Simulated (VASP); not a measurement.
# MnO (Fm-3m) in VASP: single point with PBE+U

Aim: the single point of MnO with PBE+U.

Program: VASP 6.6.1. These are calculated values, not measurements. Logs are shortened: lines on timing, memory, paths and dates and some standing lists are left out, and cuts for length are marked.

## Step 1: The cell of the first run

The structure is cubic, space group Fm-3m (No. 225). Conventional cell: a = 4.446 Å, b = 4.446 Å, c = 4.446 Å, α = 90.00°, β = 90.00°, γ = 90.00°. Within 2.9 Å of Mn (site symmetry m-3m) lie 6 O at 2.22 Å. Within 2.9 Å of O (site symmetry m-3m) lie 6 Mn at 2.22 Å.

## Step 2: Single point, PBE+U, collinear spin, ferromagnetic start

File INCAR:

```
SYSTEM = MnO
PREC = Accurate
ENCUT = 520
EDIFF = 1E-6
ISMEAR = -1
SIGMA = 0.05
LREAL = .False.
LASPH = .True.
NELM = 150
ALGO = Normal
ISIF = 2
LWAVE = .False.
LCHARG = .True.
ISPIN = 2
MAGMOM = 4.71 4.71 4.71 0.2 0.2 0.2
LORBIT = 11
LMAXMIX = 4
LDAU = .True.
LDAUTYPE = 2
LDAUL = 2 -1
LDAUU = 4 0
LDAUJ = 0 0
LDAUPRINT = 1
GGA = PE
LVHAR = .True.
NBANDS = 42
KPAR = 4
```

File KPOINTS:

```
Automatic mesh
0
Gamma
  12 12 12
  0 0 0
```

File POSCAR:

```
MnO
1.0
    0.0000000000      2.2230000000      2.2230000000
    0.0000000000      2.2230000000     -2.2230000000
   -6.6690000000     -2.2230000000      0.0000000000
Mn O
3 3
Direct
    0.0000000000      0.0000000000      0.0000000000
    0.3333333330      0.3333333330      0.6666666670
    0.6666666670      0.6666666670      0.3333333330
    0.8333333330      0.8333333330      0.6666666670
    0.1666666670      0.1666666670      0.3333333330
    0.5000000000      0.5000000000      0.0000000000
```

Potentials or basis: VASP PAW PBE potentials, release 64 (Mn_pv, O).

Run with:

```console
> cat potpaw_PBE.64/Mn_pv/POTCAR potpaw_PBE.64/O/POTCAR > POTCAR
> mpirun -np 4 vasp_std > vasp.out
```

OUTCAR:

```text
SYSTEM = MnO
   PREC = Accurate
   ENCUT = 520
   EDIFF = 1E-6
   ISMEAR = -1
   LREAL = .False.
   LASPH = .True.
   NELM = 150
   ISIF = 2
   ISPIN = 2
   LORBIT = 11
   GGA = PE

 ion  position               nearest neighbor table
   1  0.000  0.000  0.000-   4 2.22   5 2.22   6 2.22   6 2.22   6 2.22   6 2.22   2 3.14   3 3.14
                             3 3.14   2 3.14   3 3.14   2 3.14   2 3.14   3 3.14
   2  0.333  0.333  0.667-   6 2.22   4 2.22   4 2.22   4 2.22   4 2.22   5 2.22   1 3.14   1 3.14
                             1 3.14   1 3.14   3 3.14   3 3.14   3 3.14   3 3.14
   3  0.667  0.667  0.333-   6 2.22   5 2.22   5 2.22   5 2.22   5 2.22   4 2.22   1 3.14   1 3.14
                             1 3.14   1 3.14   2 3.14   2 3.14   2 3.14   2 3.14
   4  0.833  0.833  0.667-   1 2.22   2 2.22   2 2.22   2 2.22   2 2.22   3 2.22
   5  0.167  0.167  0.333-   1 2.22   3 2.22   3 2.22   3 2.22   3 2.22   2 2.22
   6  0.500  0.500  0.000-   2 2.22   3 2.22   1 2.22   1 2.22   1 2.22   1 2.22

  LATTYP: Found a body centered tetragonal cell.
 ALAT       =     3.1437967492
 C/A-ratio  =     4.2426406871

  Lattice vectors:

 A1 = (   6.6690000000,   0.0000000000,   2.2230000000)
 A2 = (   6.6690000000,   0.0000000000,  -2.2230000000)
 A3 = (  -6.6690000000,   2.2230000000,   0.0000000000)

Analysis of symmetry for initial positions (statically):
=====================================================================
 Subroutine PRICEL returns following result:

  LATTYP: Found a face centered cubic cell.
 ALAT       =     4.4459999978
[... 12 lines left out ...]
 Subroutine GETGRP returns: Found 16 space group operations
 (whereof 16 operations were pure point group operations)
 out of a pool of 16 trial point group operations.

The static configuration has the point symmetry D_4h.

Analysis of symmetry for dynamics (positions and initial velocities):
=====================================================================
 Subroutine PRICEL returns following result:

  LATTYP: Found a face centered cubic cell.
 ALAT       =     4.4459999978
[... 12 lines left out ...]
 Subroutine GETGRP returns: Found 16 space group operations
 (whereof 16 operations were pure point group operations)
 out of a pool of 16 trial point group operations.

The dynamic configuration has the point symmetry D_4h.

Analysis of structural, dynamic, and magnetic symmetry:
=====================================================================
 Subroutine PRICEL returns following result:

  LATTYP: Found a face centered cubic cell.
 ALAT       =     4.4459999978
[... 12 lines left out ...]
 Subroutine GETGRP returns: Found 16 space group operations
 (whereof 16 operations were pure point group operations)
 out of a pool of 16 trial point group operations.

The overall configuration has the point symmetry D_4h.

 Subroutine INISYM returns: Found 16 space group operations
 (whereof 16 operations are pure point group operations),
 and found     3 'primitive' translations

----------------------------------------------------------------------------------------

                                     Primitive cell

  volume of cell :      21.9709

  direct lattice vectors                    reciprocal lattice vectors
     2.222999998 -0.000000002  2.223000000     0.224921278 -0.224921278  0.224921278
     2.222999998  2.222999998  0.000000000     0.224921277  0.224921278 -0.224921277
    -0.000000007  2.222999993  2.223000000    -0.224921278  0.224921278  0.224921278

  length of vectors
     3.143796748  3.143796746  3.143796744     0.389575080  0.389575080  0.389575080

  position of ions in fractional coordinates (direct lattice)
     0.000000000  0.000000000  0.000000000
     0.500000000  0.500000002  0.500000000

  ion indices of the primitive-cell ions
   primitive index   ion index
                 1           1
                 2           4

[... 77 lines left out ...]
   ISIF   =      2    stress and relaxation
   ISYM   =      2    0-nonsym 1-usesym 2-fastsym
   POTIM  = 0.5000    time-step for ionic-motion
   TEBEG  =    0.0;   TEEND  =   0.0 temperature during run
   PSTRESS=    0.0 pullay stress
   NELECT =      57.0000    total number of electrons
   NUPDOWN=      -1.0000    fix difference up-down
   EMIN   =  10.00;   EMAX   =-10.00  energy-range for DOS
   EFERMI =   0.00;   METHOD = LEGACY
   ISMEAR =    -1;   SIGMA  =   0.05  broadening in eV -4-tet -1-fermi 0-gaus
   EFERMI_NEDOS =   21; number of points for ismear=-14 and -15
   IALGO  =     38    algorithm
   IMIX   =      4    mixing-type and parameters
     AMIX     =   0.40;   BMIX     =  1.00
     AMIX_MAG =   1.60;   BMIX_MAG =  1.00
  volume/ion in A,a.u.               =      10.99        74.13
  Fermi-wavevector in a.u.,A,eV,Ry     =   1.559708  2.947420 33.098734  2.432688
  Thomas-Fermi vector in A             =   2.663027
   LORBIT       =     11    0 simple, 1 ext, 2 COOP (PROOUT), +10 PAW based schemes
 LDA+U is selected, type is set to LDAUTYPE =  2
   angular momentum for each species LDAUL =     2   -1
   U (eV)           for each species LDAUU =   4.0  0.0
   J (eV)           for each species LDAUJ =   0.0  0.0
   GGA     = PE    functional components
   LHFCALC =     F    Hartree Fock is set to
   AEXX    =    0.0000 exact exchange contribution
   IVDW    =     0    specifies the selected vdW correction
   LEPSILON=     F    determine dielectric tensor
   LRPA    =     F    only Hartree local field effects (RPA)
 spin polarized calculation
  energy-cutoff  :      520.00
  volume of cell :       65.91
 maximum number of plane-waves:      1802
   NGX = 11   NGY = 11   NGZ = 27

atom =   1  type =  1  l = 2

 onsite density matrix

spin component  1
[... 83 lines left out ...]
  o =  0.0189  v =  0.0000  0.0000  0.0000  0.0000  0.0000  0.0000 -1.0000 -0.0000  0.0000  0.0000      0.0000  0.0000  0.0000  0.0000  0.0000  0.0000  0.0000  0.0000  0.0000  0.0000
  o =  0.0189  v =  0.0000  0.0000  0.0000  0.0000  0.0000  0.0000  0.0000 -0.0000  1.0000  0.0000      0.0000  0.0000  0.0000  0.0000  0.0000  0.0000  0.0000  0.0000  0.0000  0.0000
  o =  0.0189  v =  0.0000  0.0000  0.0000  0.0000  0.0000  1.0000  0.0000  0.0000  0.0000  0.0000      0.0000  0.0000  0.0000  0.0000  0.0000  0.0000  0.0000  0.0000  0.0000  0.0000
  o =  0.0727  v =  0.0000  0.0000  0.0000  0.0000  0.0000  0.0000 -0.0000  0.8660 -0.0000  0.5000      0.0000  0.0000  0.0000  0.0000  0.0000  0.0000  0.0000  0.0000  0.0000  0.0000
  o =  0.0727  v =  0.0000  0.0000  0.0000  0.0000  0.0000  0.0000 -0.0000  0.5000  0.0000 -0.8660      0.0000  0.0000  0.0000  0.0000  0.0000  0.0000  0.0000  0.0000  0.0000  0.0000
  o =  0.9408  v =  0.0000 -0.0000 -0.0000 -1.0000  0.0000  0.0000  0.0000  0.0000  0.0000  0.0000      0.0000  0.0000  0.0000  0.0000  0.0000  0.0000  0.0000  0.0000  0.0000  0.0000
  o =  0.9408  v =  1.0000  0.0000  0.0000  0.0000  0.0000  0.0000  0.0000  0.0000  0.0000  0.0000      0.0000  0.0000  0.0000  0.0000  0.0000  0.0000  0.0000  0.0000  0.0000  0.0000
  o =  0.9408  v =  0.0000  1.0000  0.0000 -0.0000  0.0000  0.0000  0.0000  0.0000  0.0000  0.0000      0.0000  0.0000  0.0000  0.0000  0.0000  0.0000  0.0000  0.0000  0.0000  0.0000
  o =  0.9772  v =  0.0000 -0.0000  0.8660 -0.0000  0.5000  0.0000  0.0000  0.0000  0.0000  0.0000      0.0000  0.0000  0.0000  0.0000  0.0000  0.0000  0.0000  0.0000  0.0000  0.0000
  o =  0.9772  v =  0.0000 -0.0000  0.5000 -0.0000 -0.8660  0.0000  0.0000  0.0000  0.0000  0.0000      0.0000  0.0000  0.0000  0.0000  0.0000  0.0000  0.0000  0.0000  0.0000  0.0000

 number of electron      57.0000006 magnetization      14.9999135

 Free energy of the ion-electron system (eV)
  ---------------------------------------------------
  ext. energy  EPLUGINS =         0.00000000
  ---------------------------------------------------
  free energy    TOTEN  =       -46.31735341 eV

  energy without entropy =      -46.31714390  energy(sigma->0) =      -46.31724866

 E-fermi :   7.1168     XC(G=0): -11.8001

 val. band max:        7.1140528192   @ k =   0.0000   0.0000   0.0000
 cond. band min:       7.2058787393   @ k =   0.0000   0.0000   0.0833
 fundamental gap:      0.0918259201
 Fermi energy:         7.1167692256

 spin component 1

 k-point     1 :       0.0000    0.0000    0.0000
  band No.  band energies     occupation
      1     -42.8955      1.00000
      2     -42.8955      1.00000
      3     -42.8696      1.00000
      4     -42.8696      1.00000
      5     -42.8696      1.00000
      6     -42.8696      1.00000
[... 2057 lines left out ...]
     39      14.9813      0.00000
     40      16.9887      0.00000

 [... further k-points ...]

 [bands above 40 left out]

------------------------ aborting loop because EDIFF is reached ----------------------------------------

  FORCE on cell =-STRESS in cart. coord.  units (eV):
  Direction    XX          YY          ZZ          XY          YZ          ZX
  --------------------------------------------------------------------------------------
  -------------------------------------------------------------------------------------
  Total        3.1722144      3.1668196      3.1668196      0.0000000      0.0000000      0.0000000
  in kB       77.1087162     76.9775817     76.9775817      0.0000000      0.0000000      0.0000000
  external PRESSURE =      77.0212932 kB  Pullay stress =       0.0000000 kB

 VOLUME and BASIS-vectors are now :
 -----------------------------------------------------------------------------
  energy-cutoff  :      520.00
  volume of cell :       65.91
      direct lattice vectors                 reciprocal lattice vectors
     0.000000000  2.223000000  2.223000000    -0.074973759  0.224921278  0.224921278
     0.000000000  2.223000000 -2.223000000    -0.074973759  0.224921278 -0.224921278
    -6.669000000 -2.223000000  0.000000000    -0.149947518  0.000000000  0.000000000

 POSITION                                       TOTAL-FORCE (eV/Angst)
 -----------------------------------------------------------------------------------
      0.00000      0.00000      0.00000         0.000000      0.000000      0.000000
     -4.44600     -0.00000      0.00000         0.000000     -0.000000     -0.000000
     -2.22300      2.22300      0.00000         0.000000      0.000000     -0.000000
     -4.44600      2.22300      0.00000         0.000000      0.000000      0.000000
     -2.22300      0.00000      0.00000        -0.000000      0.000000      0.000000
      0.00000      2.22300      0.00000         0.000000     -0.000000      0.000000
 -----------------------------------------------------------------------------------
    total drift:                                0.000000      0.000000      0.000000

  FREE ENERGIE OF THE ION-ELECTRON SYSTEM (eV)
  ---------------------------------------------------
  free  energy   TOTEN  =       -46.3173534104 eV

  energy  without entropy=      -46.3171439046  energy(sigma->0) =      -46.31724866

 total charge

# of ion       s       p       d       tot
------------------------------------------
    1        0.208   6.184   4.959  11.351
    2        0.208   6.184   4.959  11.351
    3        0.208   6.184   4.959  11.351
    4        1.555   3.456   0.000   5.011
    5        1.555   3.456   0.000   5.011
    6        1.555   3.456   0.000   5.011
--------------------------------------------------
tot          5.288  28.920  14.877  49.085

 magnetization (x)

# of ion       s       p       d       tot
------------------------------------------
    1        0.033   0.027   4.565   4.624
    2        0.033   0.027   4.565   4.624
    3        0.033   0.027   4.565   4.624
    4        0.023   0.131   0.000   0.155
    5        0.023   0.131   0.000   0.155
    6        0.023   0.131   0.000   0.155
--------------------------------------------------
tot          0.168   0.474  13.695  14.337
```

Wall time 3.5 min (4 MPI ranks of Intel Xeon Platinum 8259CL at 2.50GHz (Skylake/Cascade Lake), shared host); peak memory 0.63 GiB.

What came out:

| Property | Result |
| --- | --- |
| Free energy | -46.3174 eV |
| Pressure | 7.7 GPa |
| Band gap on the k mesh | 0.23 eV |
| Net moment | 15.00 μB per cell |
| Site moments | Mn +4.62; O +0.15 μB |
| Valence electrons inside the program's atomic spheres | Mn 11.35; O 5.01 |

Levels at points of the mesh, in eV from the valence-band top:
Spin up:
```
           k point  band 32  band 33  band 34  band 35  band 36  band 37  band 38  band 39  band 40  band 41
(0.00, 0.00, 0.00)    -2.59    -2.59    -2.59    -2.35    -2.35     0.23     5.22     5.22     9.87     9.87
(0.50, 0.00, 0.00)    -1.48    -0.08    -0.08     0.00     0.00     4.19     5.22     5.22     8.50     8.74
(0.50, 0.50, 0.00)    -3.03    -3.01    -3.01    -1.73    -1.73     5.65     7.01     7.01     8.67     8.69
(0.00, 0.00, 0.50)    -2.47    -2.47    -2.47    -2.22    -2.22     2.55     2.55     5.65     8.67    10.40
```
Spin down:
```tsv
k point	band 19	band 20	band 21	band 22	band 23	band 24
(0.00, 0.00, 0.00)	-2.46	-2.46	-2.46	1.60	1.75	1.75
(0.50, 0.00, 0.00)	-3.66	-3.61	-3.61	3.82	3.82	4.34
(0.50, 0.50, 0.00)	-4.03	-3.46	-3.46	1.33	2.60	2.60
(0.00, 0.00, 0.50)	-2.81	-2.81	-2.81	1.33	2.69	2.69
```

Eigenvalues of the final occupation matrices:
```tsv
site	spin	trace	eigenvalues
site 1 d	1	4.78	0.94 0.94 0.94 0.98 0.98
site 1 d	2	0.20	0.02 0.02 0.02 0.07 0.07
site 2 d	1	4.78	0.94 0.94 0.94 0.98 0.98
site 2 d	2	0.20	0.02 0.02 0.02 0.07 0.07
site 3 d	1	4.78	0.94 0.94 0.94 0.98 0.98
site 3 d	2	0.20	0.02 0.02 0.02 0.07 0.07
```

Caveat: the cell stands under pressure; semilocal functionals underestimate gaps, and a narrow one can read as zero; the run started ferromagnetic, and an antiferromagnetic order may lie lower in energy.

The gap in the log of VASP goes by the Fermi energy; the results here count the filled bands.